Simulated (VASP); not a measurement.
# GaN (P6_3mc) in VASP: single point with PBE

Aim: the single point of GaN with PBE.

All numbers are computed with VASP 6.6.1; they aren't measurements. Logs are shortened: lines on timing, memory, paths and dates and some standing lists are left out, and cuts for length are marked.

**1. The cell of the first run**

The structure is hexagonal, space group P6_3mc (No. 186). The conventional cell has a = 3.219 Å, b = 3.219 Å, c = 5.244 Å, α = 90.00°, β = 90.00°, γ = 120.00°. Ga (site symmetry 3m) has 4 N at 1.97 to 1.98 Å within 2.6 Å. N (site symmetry 3m) has 4 Ga at 1.97 to 1.98 Å within 2.6 Å.

**2. Single point, PBE**

Input file INCAR:

```
  PREC = Accurate
  ENCUT = 520
  EDIFF = 1E-7
  ISMEAR = -1
  SIGMA = 0.01
  LREAL = Auto
  LASPH = True
  NELM = 100
  ALGO = Normal
  ISIF = 2
  LWAVE = False
  LCHARG = False
  GGA = PE
  NBANDS = 366
```

Input file KPOINTS:

```
Automatic mesh
0
Gamma
  1 1 1
  0.25 0.25 0.25
```

Input file POSCAR:

```
GaN
1.0
    9.6558640378      0.0000000000      0.0000000000
   -4.8279320189      8.3622235522      0.0000000000
    0.0000000000      0.0000000000     10.4870679887
Ga N
36 36
Direct
    0.2222222222      0.1111111111      0.2495684330
    0.1111111111      0.2222222222      0.4995684330
    0.2222222222      0.1111111111      0.7495684330
    0.1111111111      0.2222222222      0.9995684330
    0.2222222222      0.4444444444      0.2495684330
    0.1111111111      0.5555555556      0.4995684330
    0.2222222222      0.4444444444      0.7495684330
    0.1111111111      0.5555555556      0.9995684330
    0.2222222222      0.7777777778      0.2495684330
    0.1111111111      0.8888888889      0.4995684330
    0.2222222222      0.7777777778      0.7495684330
    0.1111111111      0.8888888889      0.9995684330
    0.5555555556      0.1111111111      0.2495684330
    0.4444444444      0.2222222222      0.4995684330
    0.5555555556      0.1111111111      0.7495684330
    0.4444444444      0.2222222222      0.9995684330
    0.5555555556      0.4444444444      0.2495684330
    0.4444444444      0.5555555556      0.4995684330
    0.5555555556      0.4444444444      0.7495684330
    0.4444444444      0.5555555556      0.9995684330
    0.5555555556      0.7777777778      0.2495684330
    0.4444444444      0.8888888889      0.4995684330
    0.5555555556      0.7777777778      0.7495684330
    0.4444444444      0.8888888889      0.9995684330
    0.8888888889      0.1111111111      0.2495684330
    0.7777777778      0.2222222222      0.4995684330
    0.8888888889      0.1111111111      0.7495684330
    0.7777777778      0.2222222222      0.9995684330
    0.8888888889      0.4444444444      0.2495684330
    0.7777777778      0.5555555556      0.4995684330
    0.8888888889      0.4444444444      0.7495684330
    0.7777777778      0.5555555556      0.9995684330
    0.8888888889      0.7777777778      0.2495684330
    0.7777777778      0.8888888889      0.4995684330
    0.8888888889      0.7777777778      0.7495684330
    0.7777777778      0.8888888889      0.9995684330
    0.2222222222      0.1111111111      0.4379315670
    0.1111111111      0.2222222222      0.1879315670
    0.2222222222      0.1111111111      0.9379315670
    0.1111111111      0.2222222222      0.6879315670
    0.2222222222      0.4444444444      0.4379315670
    0.1111111111      0.5555555556      0.1879315670
    0.2222222222      0.4444444444      0.9379315670
    0.1111111111      0.5555555556      0.6879315670
    0.2222222222      0.7777777778      0.4379315670
    0.1111111111      0.8888888889      0.1879315670
    0.2222222222      0.7777777778      0.9379315670
    0.1111111111      0.8888888889      0.6879315670
    0.5555555556      0.1111111111      0.4379315670
    0.4444444444      0.2222222222      0.1879315670
    0.5555555556      0.1111111111      0.9379315670
    0.4444444444      0.2222222222      0.6879315670
    0.5555555556      0.4444444444      0.4379315670
    0.4444444444      0.5555555556      0.1879315670
    0.5555555556      0.4444444444      0.9379315670
    0.4444444444      0.5555555556      0.6879315670
    0.5555555556      0.7777777778      0.4379315670
    0.4444444444      0.8888888889      0.1879315670
    0.5555555556      0.7777777778      0.9379315670
    0.4444444444      0.8888888889      0.6879315670
    0.8888888889      0.1111111111      0.4379315670
    0.7777777778      0.2222222222      0.1879315670
    0.8888888889      0.1111111111      0.9379315670
    0.7777777778      0.2222222222      0.6879315670
    0.8888888889      0.4444444444      0.4379315670
    0.7777777778      0.5555555556      0.1879315670
    0.8888888889      0.4444444444      0.9379315670
    0.7777777778      0.5555555556      0.6879315670
    0.8888888889      0.7777777778      0.4379315670
    0.7777777778      0.8888888889      0.1879315670
    0.8888888889      0.7777777778      0.9379315670
    0.7777777778      0.8888888889      0.6879315670
```

Potentials or basis: VASP PAW PBE potentials, release 64 (Ga_d, N).

Run with:

```bash
> cat potpaw_PBE.64/Ga_d/POTCAR potpaw_PBE.64/N/POTCAR > POTCAR
> mpirun -np 1 vasp_std > vasp.out
```

OUTCAR:

```text
PREC = Accurate
   ENCUT = 520
   EDIFF = 1E-7
   ISMEAR = -1
   LREAL = Auto
   LASPH = True
   NELM = 100
   ISIF = 2
   GGA = PE

 ion  position               nearest neighbor table
   1  0.222  0.111  0.250-  46 1.97  50 1.97  38 1.97  37 1.98
   2  0.111  0.222  0.500-  41 1.97  37 1.97  61 1.97  40 1.98
   3  0.222  0.111  0.750-  48 1.97  52 1.97  40 1.97  39 1.98
   4  0.111  0.222  1.000-  43 1.97  39 1.97  63 1.97  38 1.98
   5  0.222  0.444  0.250-  38 1.97  54 1.97  42 1.97  41 1.98
   6  0.111  0.556  0.500-  45 1.97  65 1.97  41 1.97  44 1.98
[... 73 lines left out ...]
 A1 = (   9.6558640378,   0.0000000000,   0.0000000000)
 A2 = (  -4.8279320189,   8.3622235522,   0.0000000000)
 A3 = (   0.0000000000,   0.0000000000,  10.4870679887)

Analysis of symmetry for initial positions (statically):
=====================================================================
 Subroutine PRICEL returns following result:

  LATTYP: Found a hexagonal cell.
 ALAT       =     3.2186213456
 C/A-ratio  =     1.6291242216

  Lattice vectors:

 A1 = (   3.2186213456,   0.0000000000,   0.0000000000)
 A2 = (  -1.6093106728,   2.7874078505,   0.0000000000)
 A3 = (   0.0000000000,   0.0000000000,   5.2435339943)

  18 primitive cells build up your supercell.

 Routine SETGRP: Setting up the symmetry group for a
 hexagonal supercell.

 Subroutine GETGRP returns: Found 12 space group operations
 (whereof  6 operations were pure point group operations)
 out of a pool of 24 trial point group operations.

The static configuration has the point symmetry C_3v.
 The point group associated with its full space group is C_6v.

Analysis of symmetry for dynamics (positions and initial velocities):
=====================================================================
 Subroutine PRICEL returns following result:

  LATTYP: Found a hexagonal cell.
 ALAT       =     3.2186213456
 C/A-ratio  =     1.6291242216

  Lattice vectors:

 A1 = (   3.2186213456,   0.0000000000,   0.0000000000)
 A2 = (  -1.6093106728,   2.7874078505,   0.0000000000)
 A3 = (   0.0000000000,   0.0000000000,   5.2435339943)

[... 88 lines left out ...]
   ENCUT  =  520.0 eV  38.22 Ry    6.18 a.u.  17.95 17.95 19.50*2*pi/ulx,y,z
   NELM   =    100;   NELMIN=  2; NELMDL= -5     # of ELM steps
   EDIFF  = 0.1E-06   stopping-criterion for ELM
   LREAL  =      T    real-space projection
   EDIFFG = 0.1E-05   stopping-criterion for IOM
   NSW    =      0    number of steps for IOM
   IBRION =     -1    ionic relax: 0-MD 1-quasi-New 2-CG
   NFREE  =      0    steps in history (QN), initial steepest desc. (CG)
   ISIF   =      2    stress and relaxation
   ISYM   =      2    0-nonsym 1-usesym 2-fastsym
   POTIM  = 0.5000    time-step for ionic-motion
   TEBEG  =    0.0;   TEEND  =   0.0 temperature during run
   PSTRESS=    0.0 pullay stress
   NELECT =     648.0000    total number of electrons
   NUPDOWN=      -1.0000    fix difference up-down
   EMIN   =  10.00;   EMAX   =-10.00  energy-range for DOS
   EFERMI =   0.00;   METHOD = LEGACY
   ISMEAR =    -1;   SIGMA  =   0.01  broadening in eV -4-tet -1-fermi 0-gaus
   EFERMI_NEDOS =   21; number of points for ismear=-14 and -15
   IALGO  =     38    algorithm
   IMIX   =      4    mixing-type and parameters
     AMIX     =   0.40;   BMIX     =  1.00
     AMIX_MAG =   1.60;   BMIX_MAG =  1.00
  volume/ion in A,a.u.               =      11.76        79.37
  Fermi-wavevector in a.u.,A,eV,Ry     =   1.497422  2.829717 30.507965  2.242272
  Thomas-Fermi vector in A             =   2.609312
   LORBIT       =      0    0 simple, 1 ext, 2 COOP (PROOUT), +10 PAW based schemes
   GGA     = PE    functional components
   LHFCALC =     F    Hartree Fock is set to
   AEXX    =    0.0000 exact exchange contribution
   IVDW    =     0    specifies the selected vdW correction
   LEPSILON=     F    determine dielectric tensor
   LRPA    =     F    only Hartree local field effects (RPA)
 non-spin polarized calculation
  energy-cutoff  :      520.00
  volume of cell :      846.77
 maximum number of plane-waves:     22813
 NGX is ok and might be reduce to    72
   NGX = 35   NGY = 35   NGZ = 39

 number of electron     647.9999216 magnetization

 Free energy of the ion-electron system (eV)
  ---------------------------------------------------
  ext. energy  EPLUGINS =         0.00000000
  ---------------------------------------------------
  free energy    TOTEN  =      -439.59400484 eV

  energy without entropy =     -439.59400484  energy(sigma->0) =     -439.59400484

 E-fermi :   4.9545     XC(G=0): -11.5198

 val. band max:        4.6989718348   @ k =   0.2500   0.2500   0.2500
 cond. band min:       8.2038362102   @ k =   0.2500   0.2500   0.2500
 fundamental gap:      3.5048643754
 Fermi energy:         4.9545190461

 k-point     1 :       0.2500    0.2500    0.2500
  band No.  band energies     occupation
      1     -10.5237      2.00000
      2     -10.3298      2.00000
      3     -10.3298      2.00000
      4     -10.2671      2.00000
      5     -10.1217      2.00000
      6     -10.1217      2.00000
[... 328 lines left out ...]
    335      10.0024      0.00000
    336      10.1419      0.00000
 [bands above 336 left out]

------------------------ aborting loop because EDIFF is reached ----------------------------------------

  FORCE on cell =-STRESS in cart. coord.  units (eV):
  Direction    XX          YY          ZZ          XY          YZ          ZX
  --------------------------------------------------------------------------------------
  -------------------------------------------------------------------------------------
  Total       -1.8959106     -1.8959106      2.0857687     -0.0000000     -0.0000000      0.0000000
  in kB       -3.5872482     -3.5872482      3.9464785     -0.0000000     -0.0000000      0.0000000
  external PRESSURE =      -1.0760060 kB  Pullay stress =       0.0000000 kB

 VOLUME and BASIS-vectors are now :
 -----------------------------------------------------------------------------
  energy-cutoff  :      520.00
  volume of cell :      846.77
      direct lattice vectors                 reciprocal lattice vectors
     9.655864038  0.000000000  0.000000000     0.103564010  0.059792709  0.000000000
    -4.827932019  8.362223552  0.000000000     0.000000000  0.119585418  0.000000000
     0.000000000  0.000000000 10.487067989     0.000000000  0.000000000  0.095355537

 POSITION                                       TOTAL-FORCE (eV/Angst)
 -----------------------------------------------------------------------------------
      1.60931      0.92914      2.61724         0.000000      0.000000     -0.004903
      0.00000      1.85827      5.23901        -0.000000      0.000000     -0.004903
      1.60931      0.92914      7.86078         0.000000     -0.000000     -0.004903
      0.00000      1.85827     10.48254         0.000000      0.000000     -0.004903
      0.00000      3.71654      2.61724         0.000000     -0.000000     -0.004903
     -1.60931      4.64568      5.23901        -0.000000      0.000000     -0.004903
[... 64 lines left out ...]
      4.82793      6.50395      9.83615        -0.000000     -0.000000      0.004903
      3.21862      7.43309      7.21439         0.000000     -0.000000      0.004903
 -----------------------------------------------------------------------------------
    total drift:                               -0.000010     -0.000017      0.032547

  FREE ENERGIE OF THE ION-ELECTRON SYSTEM (eV)
  ---------------------------------------------------
  free  energy   TOTEN  =      -439.5940048426 eV

  energy  without entropy=     -439.5940048426  energy(sigma->0) =     -439.59400484
```

Run time: 14 min. Hardware: 1 thread of Intel Xeon Platinum 8375C at 2.90GHz (Ice Lake), shared host; peak memory 0.92 GiB.

What came out:

| Property | Result |
| --- | --- |
| Free energy | -439.5940 eV |
| Pressure | -0.1 GPa |
| Largest force | 0.005 eV/Å |
| Band gap on the k mesh | 3.50 eV |

Forces on the atoms (eV/Å):
```
Ga   0.000  0.000 -0.005
Ga   0.000  0.000 -0.005
Ga   0.000  0.000 -0.005
Ga   0.000  0.000 -0.005
Ga   0.000  0.000 -0.005
Ga   0.000  0.000 -0.005
Ga   0.000  0.000 -0.005
Ga   0.000  0.000 -0.005
Ga   0.000  0.000 -0.005
Ga   0.000  0.000 -0.005
Ga   0.000  0.000 -0.005
Ga   0.000  0.000 -0.005
Ga   0.000  0.000 -0.005
Ga   0.000  0.000 -0.005
Ga   0.000  0.000 -0.005
Ga   0.000  0.000 -0.005
Ga   0.000  0.000 -0.005
Ga   0.000  0.000 -0.005
Ga   0.000  0.000 -0.005
Ga   0.000  0.000 -0.005
Ga   0.000  0.000 -0.005
Ga   0.000  0.000 -0.005
Ga   0.000  0.000 -0.005
Ga   0.000  0.000 -0.005
Ga   0.000  0.000 -0.005
Ga   0.000  0.000 -0.005
Ga   0.000  0.000 -0.005
Ga   0.000  0.000 -0.005
Ga   0.000  0.000 -0.005
Ga   0.000  0.000 -0.005
Ga   0.000  0.000 -0.005
Ga   0.000  0.000 -0.005
Ga   0.000  0.000 -0.005
Ga   0.000  0.000 -0.005
Ga   0.000  0.000 -0.005
Ga   0.000  0.000 -0.005
N    0.000  0.000  0.005
N    0.000  0.000  0.005
N    0.000  0.000  0.005
N    0.000  0.000  0.005
N    0.000  0.000  0.005
N    0.000  0.000  0.005
N    0.000  0.000  0.005
N    0.000  0.000  0.005
N    0.000  0.000  0.005
N    0.000  0.000  0.005
N    0.000  0.000  0.005
N    0.000  0.000  0.005
N    0.000  0.000  0.005
N    0.000  0.000  0.005
N    0.000  0.000  0.005
N    0.000  0.000  0.005
N    0.000  0.000  0.005
N    0.000  0.000  0.005
N    0.000  0.000  0.005
N    0.000  0.000  0.005
N    0.000  0.000  0.005
N    0.000  0.000  0.005
N    0.000  0.000  0.005
N    0.000  0.000  0.005
N    0.000  0.000  0.005
N    0.000  0.000  0.005
N    0.000  0.000  0.005
N    0.000  0.000  0.005
N    0.000  0.000  0.005
N    0.000  0.000  0.005
N    0.000  0.000  0.005
N    0.000  0.000  0.005
N    0.000  0.000  0.005
N    0.000  0.000  0.005
N    0.000  0.000  0.005
N    0.000  0.000  0.005
```

Caveat: the k points lie up to 0.75 Å⁻¹ apart; a shifted mesh leaves out Γ, where band edges can lie. A k mesh can miss the band edges.
